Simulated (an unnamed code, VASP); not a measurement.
**Cross-check of WS2 (Tungstenite) between VASP and the unnamed code**

Aim: how closely do two programs agree when they are given the same cell, functional and k mesh? The cell is taken from a series of VASP runs on this material, whose earlier steps may have relaxed, scaled or displaced it; both programs get it as it stands.

Calculated with the unnamed code; plane waves, with VASP 6.6.1 beside it; relaxation of cell and atoms at LDA and relaxation of cell and atoms at PBEsol.

## 1. Set-up

The structure is trigonal, space group R3m (No. 160). Conventional cell: a = 3.128 Å, b = 3.128 Å, c = 18.157 Å, α = 90.00°, β = 90.00°, γ = 120.00°. Nearest to W lie 6 S at 2.39 Å. S has 3 W at 2.39 Å nearest. Nearest to S lie 3 W at 2.39 Å. Farther neighbours and most contacts between anions are not listed.

## 2. The unnamed code: relaxation of cell and atoms, LDA

The unnamed code runs on its default PAW (the set named soft_2) files.

The relaxed volume is the usual yardstick between codes: its relative difference is about their pressure difference at one cell divided by the bulk modulus.

The input, input.yaml:

```yaml
crystal:
  lattice:
    - [1.5640443343, 0.9030014175, 6.0521989749]
    - [-1.5640443343, 0.9030014175, 6.0521989749]
    - [0.0, -1.8060028349, 6.0521989749]
  atoms:
    - { symbol: W, position: [0.9993439653, 0.9993439653, 0.9993439653] }
    - { symbol: S, position: [0.5800150023, 0.5800150023, 0.5800150023] }
    - { symbol: S, position: [0.7519410324, 0.7519410324, 0.7519410324] }
hamiltonian:
  xc: lda
  pseudopotentials: { kind: paw }
kpoints:
  mp_grid: { grid: [12, 12, 12] }
scf:
  occupations: { method: gaussian, width: 0.03 }
relax:
  f_tol: 0.01
  max_steps: 60
  cell: { stress_tol: 0.05 }
output:
  forces: true
  stress: true
```

On the command line:

```bash
dft run input.yaml --threads 4 --pin off --max-ram 9216MiB --backend cpu --events-out ev --progress --plain --runs-dir out
```

Numbers of over 12 decimals in the logs are rounded to 6 here.

Log:

```text
basis.fft_grid_basis auto: the FFT boxes are laid along the combinations [[1, 0, -1], [0, 1, -1], [0, 0, 1]] of the cell's own vectors, 3.128, 3.128 and 6.316 Å long. The dense box has 24×24×45 points. Along the cell's own vectors, as sized, it would have 45×45×45, 3.52 times as many. Of the 6 symmetry operations that the crystal satisfies within crystal.symmetry.tolerance (time reversal apart; of a slab, those that  [...]
Engine: dft, aarch64-unknown-linux-gnu
Pseudopotentials: kind: paw
Pseudopotential: W, paw, valence charge 14, recommended cutoff 420 eV (normal), W.paw
Pseudopotential: S, paw, valence charge 6, recommended cutoff 420 eV (normal), S.paw
Functional definition: SPW92
  exchange = slater_x
  correlation = pw_c
Crystal: 3 atoms, lattice volume = 51.286 Å³
Basis set: ecut = 420 eV, 999 PW (Γ), FFT grids on a1−a3, a2−a3, a3
Bands: 17, of which v1, the nominal top of the filled ones, is band 13 counted from 1 (12 counted from 0)
Symmetry: 6 space group operations
Space group: R3m (ITA 160), of the structure as read, at distance tolerance 3.7e-5 Å
k-points: 189 of 1728 (time reversal used)
Non-local potential: W, projectors of the file, l = 0: 3, l = 1: 2, l = 2: 2, l = 3: 1
Non-local potential: S, projectors of the file, l = 0: 2, l = 1: 2, l = 2: 2
PAW form: soft (Blöchl's): semilocal exchange-correlation on the pseudo side does not see the compensation charge
PAW frozen core: W, regenerated for the run's functional, and the local potential with it (the file was generated under x = pbe(κ = 0.804, μ = 0.219515), c = pbe(β = 0.066725))
PAW frozen core: S, regenerated for the run's functional, and the local potential with it (the file was generated under x = pbe(κ = 0.804, μ = 0.219515), c = pbe(β = 0.066725))
PAW one-centre angular grid: W, 590 points (default); XC on 64 Gauss nodes
PAW one-centre angular grid: S, 110 points (default); XC on 64 Gauss nodes
Initial density: superposition of atomic densities (neutral atoms: chi_scale 0, normalization atom), corrected by the library's trained network
Initial wavefunctions: pseudopotential atomic-orbital guess
Functional: x = slater, c = lda
SCF iter   1: F=—  HF=-11871.698301 eV  |F-HF|=—  |Δ(HF+E_count)|=         —  Δρ=9.99e-3  dr2=7.46e-2  ethr=1.77e-3  ⟨swp⟩=6.0  Hψ=18976  notcnv=0
preconditioner: auto → none  [insulator: Δε(μ)=0.876 eV  Ē_g=8.873 eV  σ=0.030 eV  W_gap=1.00  n_scr=16 (ndim 8)  ℏωp=22.0 eV  f_vac=0.010  D(μ)=0.00/eV (n_scr^D=0)  ε∞_Penn≈7.1]
SCF iter   2: F=—  HF=-11871.718722 eV  |F-HF|=—  |Δ(HF+E_count)|=   2.04e-2  Δρ=1.08e-2  dr2=2.03e-1  ethr=2.87e-4  ⟨swp⟩=3.7  Hψ=8016  notcnv=0  recentre
SCF iter   3: F=—  HF=-11871.686910 eV  |F-HF|=—  |Δ(HF+E_count)|=   3.18e-2  Δρ=4.61e-3  dr2=8.85e-3  ethr=2.87e-4  ⟨swp⟩=3.0  Hψ=5704  notcnv=0
SCF iter   4: F=—  HF=-11871.686031 eV  |F-HF|=—  |Δ(HF+E_count)|=   8.79e-4  Δρ=1.14e-3  dr2=3.13e-4  ethr=3.40e-5  ⟨swp⟩=2.3  Hψ=5040  notcnv=0
SCF iter   5: F=—  HF=-11871.686047 eV  |F-HF|=—  |Δ(HF+E_count)|=   1.59e-5  Δρ=1.34e-4  dr2=3.08e-6  ethr=1.20e-6  ⟨swp⟩=2.4  Hψ=4975  notcnv=0
SCF iter   6: F=—  HF=-11871.686048 eV  |F-HF|=—  |Δ(HF+E_count)|=   1.04e-6  Δρ=3.01e-5  dr2=2.02e-7  ethr=1.18e-8  ⟨swp⟩=2.0  Hψ=4940  notcnv=0
SCF iter   7: F=-11871.686048 eV  HF=-11871.686048 eV  |F-HF|=1.72e-8  |Δ(HF+E_count)|=  4.46e-10  Δρ=7.81e-6  dr2=2.57e-8  ethr=3.85e-10  ⟨swp⟩=5.0  Hψ=11302  notcnv=0
SCF 1 converged in 7 iterations: F = -11871.686048 eV  dr2 = 2.57e-8
  greatest PAW one-centre occupation: 1.000 electrons in one spin orbital (limit 2), on the W atom at site 0 (counted from 0), in its partial waves of l = 0
relax step   1: F+E_penalty+E_count = -11871.68604808 eV  Δ(F+E_penalty+E_count) = +0.000e0 eV  max|allowed force component| = 2.130e-3 eV/Å  Δτ_max = 0.0000 Å  P = +0.153 GPa  Ω = 51.286 Å³  (7 SCF iters, dr2 threshold 1.00e-7 eV, accepted)
[...]
relax step   2: F+E_penalty+E_count = -11871.68591852 eV  Δ(F+E_penalty+E_count) = +1.296e-4 eV  max|allowed force component| = 2.144e-2 eV/Å  Δτ_max = 0.0048 Å  P = -0.131 GPa  Ω = 51.523 Å³  energy of the carried Pulay correction = -3.948e-5 eV  (6 SCF iters, dr2 threshold 1.06e-7 eV, rejected (line search))
[...]
relax step   3: F+E_penalty+E_count = -11871.68608050 eV  Δ(F+E_penalty+E_count) = -3.241e-5 eV  max|allowed force component| = 2.884e-3 eV/Å  Δτ_max = 0.0020 Å  P = +0.017 GPa  Ω = 51.388 Å³  energy of the carried Pulay correction = -1.698e-5 eV  (6 SCF iters, accepted)
[...]
relax step   4: F+E_penalty+E_count = -11871.68609723 eV  Δ(F+E_penalty+E_count) = -1.674e-5 eV  max|allowed force component| = 2.877e-3 eV/Å  Δτ_max = 0.0000 Å  P = +0.017 GPa  Ω = 51.388 Å³  stress off target by 3.07e-2 GPa  SCF on the basis re-selected at this cell (its energy is not comparable with the rows above)  (8 SCF iters)
basis re-selected at this cell: Δ(F+E_penalty+E_count) = -1.674e-5 eV, ΔP = +0.000 GPa vs the last step (what re-selecting the basis moved, of the pressure what is left beyond the Pulay correction that the steps carried, after the strain that the cell walked since its last selection, with what the two solves' SCF thresholds leave and, on support functions, any second-order correction that the steps lacked; it is no m [...]
SCF converged after 8 iterations
Free energy (F): -11871.686097 eV
Harris-Foulkes:  -11871.686097 eV  (|F-HF|=3.64e-12)
Internal energy: -11871.686097 eV  (E = F + TS)
E sigma→0 (E₀):  -11871.686097 eV
Fermi energy:    12.574772 eV
--- Per-component energies (eV) ---
  E_band       = -178.485409
  E_kinetic    = 670.188929
  E_local      = -1700.603791  (includes V_loc(G=0)·N_el)
  E_nonlocal   = 65.326696
  E_hartree    = 672.772761
  E_xc         = -459.838215
  E_vxc        = -417.340491  (∫ρ·V_xc dr)
  E_paw        = -9447.474818  (= ΣΔE_a)
  E_vpaw       = -141.602208  (= ΣTr[D̂ρ^β])
  E_aug_tail   = -0.000065  (compensation charges beyond the density's cutoff)
  E_ewald      = -1672.647142
  E_core_change = 0.589548  (= ΣΔE_core)
  E_smearing   = -0.000000  (= −TS)
  E_closure    = 0.000000  (closes the sum)
  Σ components = -11871.686097   (vs F -11871.686097, Δ=0.00e0)
--- Forces (eV/Å), atoms counted from 1 ---
  atom   1  W      0.00000000    -0.00000000    -0.00069761
  atom   2  S     -0.00000000    -0.00000000    -0.00217654
  atom   3  S     -0.00000000     0.00000000     0.00287897
  max |Σ_I F_I| component: 4.81e-6 eV/Å
--- Stress (GPa, compression-positive) ---
        0.010278       0.000000      -0.000000
        0.000000       0.010278       0.000000
       -0.000000       0.000000       0.030704
  P = ⅓ Tr σ = 0.0171 GPa (0.171 kbar)
--- Relaxed structure (3 steps of the walk, 2 accepted, 1 SCFs on fresh bases) ---
  F+E_penalty+E_count = -11871.68609723 eV   max|allowed force component| = 2.877e-3 eV/Å   (the final SCF, on the basis selected at the relaxed cell)
  cell:  # Å, volume = 51.3882 Å³
    - [1.565003, 0.903555, 6.056790]
    - [-1.565003, 0.903555, 6.056790]
    - [0, -1.807110, 6.056790]
  atoms:
    - { symbol: W, position: [0.999342, 0.999342, 0.999342] }
    - { symbol: S, position: [0.580125, 0.580125, 0.580125] }
    - { symbol: S, position: [0.751833, 0.751833, 0.751833] }
```

Wall time 15 s (4 threads of Arm Neoverse V1, shared host); peak memory 0.5 GiB.

## 3. VASP: relaxation of cell and atoms, LDA

The same cell, functional (in two slightly different forms), mesh and smearing now go to VASP, with its own data sets and cutoff.

Lines of VASP's logs that name or quote its potential files are left out.

The input, INCAR:

```
SYSTEM = WS2
PREC = Accurate
ENCUT = 450
EDIFF = 1E-07
NELM = 100
ISMEAR = 0
SIGMA = 0.03
LREAL = .FALSE.
ALGO = Normal
GGA = CA
NBANDS = 15
LASPH = .TRUE.
LORBIT = 11
LWAVE = .FALSE.
LCHARG = .FALSE.
KPAR = 4
IBRION = 2
NSW = 50
ISIF = 3
EDIFFG = -0.002
```

The input, POSCAR:

```
WS2
1.0
    1.5640443343      0.9030014175      6.0521989749
   -1.5640443343      0.9030014175      6.0521989749
    0.0000000000     -1.8060028349      6.0521989749
W S
1 2
Direct
    0.9993439653      0.9993439653      0.9993439653
    0.5800150023      0.5800150023      0.5800150023
    0.7519410324      0.7519410324      0.7519410324
```

The input, KPOINTS:

```
Automatic mesh
0
Gamma
12 12 12
0 0 0
```

The projector-augmented-wave data sets are W and S (LDA family, release 64).

On the command line:

```bash
mpirun -np 4 vasp_std
```

Log:

```text
[banner, memory and clock lines left out]
running    4 mpi-ranks, on    1 nodes
 distrk:  each k-point on    1 cores,    4 groups
 distr:  one band on    1 cores,    1 groups

 POSCAR found type information on POSCAR W S
 POSCAR found :  2 types and       3 ions
 LDA part: xc-table for (Slater(with rela. corr.)+CA(PZ))
 , standard interpolation
 POSCAR, INCAR and KPOINTS ok, starting setup
 FFT: planning ... GRIDC
 FFT: planning ... GRID_SOFT
 FFT: planning ... GRID
 WAVECAR not read
 entering main loop
       N       E                     dE             d eps       ncg     rms          rms(c)
DAV:   1     0.656379917491E+02    0.65638E+02   -0.74710E+03  5718   0.938E+02
DAV:   2    -0.233250865654E+02   -0.88963E+02   -0.83729E+02  7484   0.205E+02
DAV:   3    -0.276406688006E+02   -0.43156E+01   -0.42826E+01  7462   0.461E+01
DAV:   4    -0.276890293523E+02   -0.48361E-01   -0.48345E-01  7189   0.543E+00
DAV:   5    -0.276899039176E+02   -0.87457E-03   -0.87449E-03  7833   0.707E-01    0.295E+01
DAV:   6    -0.265613681280E+02    0.11285E+01   -0.27637E+00  7866   0.120E+01    0.128E+01
DAV:   7    -0.264027530801E+02    0.15862E+00   -0.88893E-01  6090   0.754E+00    0.675E+00
DAV:   8    -0.263412202035E+02    0.61533E-01   -0.14147E-01  7343   0.319E+00    0.102E+00
DAV:   9    -0.263394905173E+02    0.17297E-02   -0.16761E-02  6958   0.966E-01    0.513E-01
DAV:  10    -0.263386207454E+02    0.86977E-03   -0.65247E-03  7385   0.506E-01    0.180E-01
DAV:  11    -0.263385408917E+02    0.79854E-04   -0.71687E-04  7119   0.185E-01    0.540E-02
DAV:  12    -0.263385388757E+02    0.20160E-05   -0.18696E-05  7777   0.348E-02    0.435E-02
DAV:  13    -0.263385359482E+02    0.29274E-05   -0.19847E-05  7238   0.270E-02    0.228E-02
DAV:  14    -0.263385359410E+02    0.71832E-08   -0.18141E-06  7665   0.928E-03    0.162E-02
DAV:  15    -0.263385358838E+02    0.57207E-07   -0.50900E-08  4851   0.183E-03
   1 F= -.26338536E+02 E0= -.26338536E+02  d E =-.263385E+02
 curvature:   0.00 expect dE= 0.000E+00 dE for cont linesearch  0.000E+00
 trial: gam= 0.00000 g(F)=  0.202E-06 g(S)=  0.853E-06 ort = 0.000E+00 (trialstep = 0.100E+01)
 search vector abs. value=  0.106E-05
 reached required accuracy - stopping structural energy minimisation
```

OUTCAR, selected parts (step 3):

```text
ion  position               nearest neighbor table
   1  0.999  0.999  0.999-   3 2.39   3 2.39   3 2.39   2 2.39   2 2.39   2 2.39
   2  0.580  0.580  0.580-   1 2.39   1 2.39   1 2.39
   3  0.752  0.752  0.752-   1 2.39   1 2.39   1 2.39

  LATTYP: Found a trigonal (rhomboedric) cell.
 ALAT       =     6.3159131305
 COS(alpha) =     0.8773533138

 Subroutine GETGRP returns: Found  6 space group operations
 (whereof  6 operations were pure point group operations)

The static configuration has the point symmetry C_3v.

 Found    189 irreducible k-points:

   k-points           NKPTS =    189   k-points in BZ     NKDIM =    189   number of bands    NBANDS=     15

   dimension x,y,z NGX =    48 NGY =   48 NGZ =   48
   dimension x,y,z NGXF=    96 NGYF=   96 NGZF=   96

   ENCUT  =  450.0 eV  33.07 Ry    5.75 a.u.  10.92 10.92 10.92*2*pi/ulx,y,z

   NELECT =      18.0000    total number of electrons

 k-points in reciprocal lattice and weights: Automatic mesh
   0.00000000  0.00000000  0.00000000       0.001
   0.08333333  0.00000000 -0.00000000       0.003
   0.16666667  0.00000000  0.00000000       0.003
   0.25000000  0.00000000  0.00000000       0.003
   0.33333333 -0.00000000  0.00000000       0.003
   0.41666667  0.00000000 -0.00000000       0.003
   0.50000000  0.00000000  0.00000000       0.002
   0.08333333  0.08333333 -0.00000000       0.003
   0.16666667  0.08333333  0.00000000       0.007
[...]
-0.41666667  0.50000000  0.41666667       0.003
   0.50000000  0.50000000  0.50000000       0.001

 average (electrostatic) potential at core
       1 -39.8160       2 -85.8033       3 -85.7964

 E-fermi :   6.8972

 k-point     1 :       0.0000    0.0000    0.0000
  band No.  band energies     occupation
    ...
      5       3.1604      2.00000
      6       4.4373      2.00000
      7       4.4373      2.00000
      8       5.3094      2.00000
      9       5.3548      2.00000
     10       8.9930      0.00000
     11       8.9930      0.00000
     12       9.3414      0.00000
     13       9.3414      0.00000
     14      11.6474      0.00000
    ...

 k-point     2 :       0.0833    0.0000   -0.0000
  band No.  band energies     occupation
    ...
      5       3.2861      2.00000
      6       3.9757      2.00000
      7       4.2407      2.00000
      8       5.2738      2.00000
      9       5.5673      2.00000
     10       8.8938      0.00000
     11       8.9973      0.00000
     12       9.1731      0.00000
     13       9.2747      0.00000
     14      12.2068      0.00000
    ...

 k-point     3 :       0.1667    0.0000    0.0000
  band No.  band energies     occupation
    ...
      5       3.1586      2.00000
      6       3.6339      2.00000
      7       3.7872      2.00000
      8       5.1931      2.00000
      9       5.4628      2.00000
     10       8.2539      0.00000
     11       8.9963      0.00000
     12       9.1731      0.00000
     13       9.7038      0.00000
     14      13.2885      0.00000
    ...

  Total        0.0040230      0.0040230      0.0045485     -0.0000000      0.0000000      0.0000000
  in kB        0.1256768      0.1256768      0.1420929     -0.0000000      0.0000000      0.0000000
  external PRESSURE =       0.1311489 kB  Pullay stress =       0.0000000 kB

  energy-cutoff  :      450.00
  volume of cell :       51.29
      direct lattice vectors                 reciprocal lattice vectors
     1.564044334  0.903001417  6.052198975     0.319684033  0.184569662  0.055076400
    -1.564044334  0.903001417  6.052198975    -0.319684033  0.184569662  0.055076400
     0.000000000 -1.806002835  6.052198975     0.000000000 -0.369139325  0.055076400

 POSITION                                       TOTAL-FORCE (eV/Angst)
 -----------------------------------------------------------------------------------
      0.00000      0.00000     18.14469         0.000000     -0.000000     -0.001520
      0.00000      0.00000     10.53110         0.000000      0.000000      0.000159
      0.00000      0.00000     13.65269         0.000000      0.000000      0.001361
 -----------------------------------------------------------------------------------
    total drift:                               -0.000000      0.000000      0.000058

  FREE ENERGIE OF THE ION-ELECTRON SYSTEM (eV)
  ---------------------------------------------------
  free  energy   TOTEN  =       -26.3385358838 eV

  energy  without entropy=      -26.3385358838  energy(sigma->0) =      -26.33853588

 reached required accuracy - stopping structural energy minimisation

 total charge
# of ion       s       p       d       tot
------------------------------------------
    1        0.578   0.739   4.355   5.673
    2        1.360   2.361   0.000   3.720
    3        1.359   2.362   0.000   3.721
--------------------------------------------------
tot          3.297   5.462   4.355  13.114

[... 3 further parts left out ...]
```

CONTCAR:

```
WS2
   1.00000000000000
     1.5640443342999999    0.9030014175000000    6.0521989748999996
    -1.5640443342999999    0.9030014175000000    6.0521989748999996
     0.0000000000000000   -1.8060028348999999    6.0521989748999996
  W               S
     1     2
Direct
     0.9993439652999996    0.9993439652999996    0.9993439652999996
     0.5800150023000015    0.5800150023000015    0.5800150023000015
     0.7519410323999978    0.7519410323999978    0.7519410323999978
```

This run has no spin polarisation, so a moment on W, if there is one, isn't seen. The data set W keeps the semicore shell frozen, which is cheaper and a little less accurate.

## 4. Side by side

Known differences besides the potentials themselves: the two LDA forms differ slightly; both relaxations stop at a tolerance, which leaves soft axes loose, and VASP keeps its plane-wave basis; the data sets hold 26 valence electrons in the unnamed code (default PAW (the set named soft_2) files) and 18 in VASP; the cutoff is 420 eV in the unnamed code and 450 eV in VASP; VASP's log shows a relativistic correction to its local exchange, the unnamed code's none; the unnamed code adds a Pulay correction to the stress that steers its cell, VASP none. Total energies have different zeros and are not compared.

Both answers:

| quantity | unnamed code | VASP | difference |
| --- | --- | --- | --- |
| volume (Å³) | 51.39 | 51.29 | +0.20 % |
| edge a after relaxation, in the typed setting (Å) | 6.321 | 6.316 | +0.07 % |

The walks stopped with 0.02 GPa left in the unnamed code and 0.01 GPa in VASP; each walk ends within a tolerance, so the volume difference is uncertain by about these residues over the bulk modulus, most in soft cells.

(Part 1 of 2 ends here.)

[Lines on the potential files, build, host, timing and source positions are cut from VASP's logs without a mark.]

[Logs are printed without paths, hosts, clocks, repeated set-up lines and the standing remarks that a program may print on its own settings, such as how far it seeks lower states.]

[Hosts, paths, dates, database ids (printed as entryN), source tags and the programs' standing remarks are cut or masked in the printed files.]
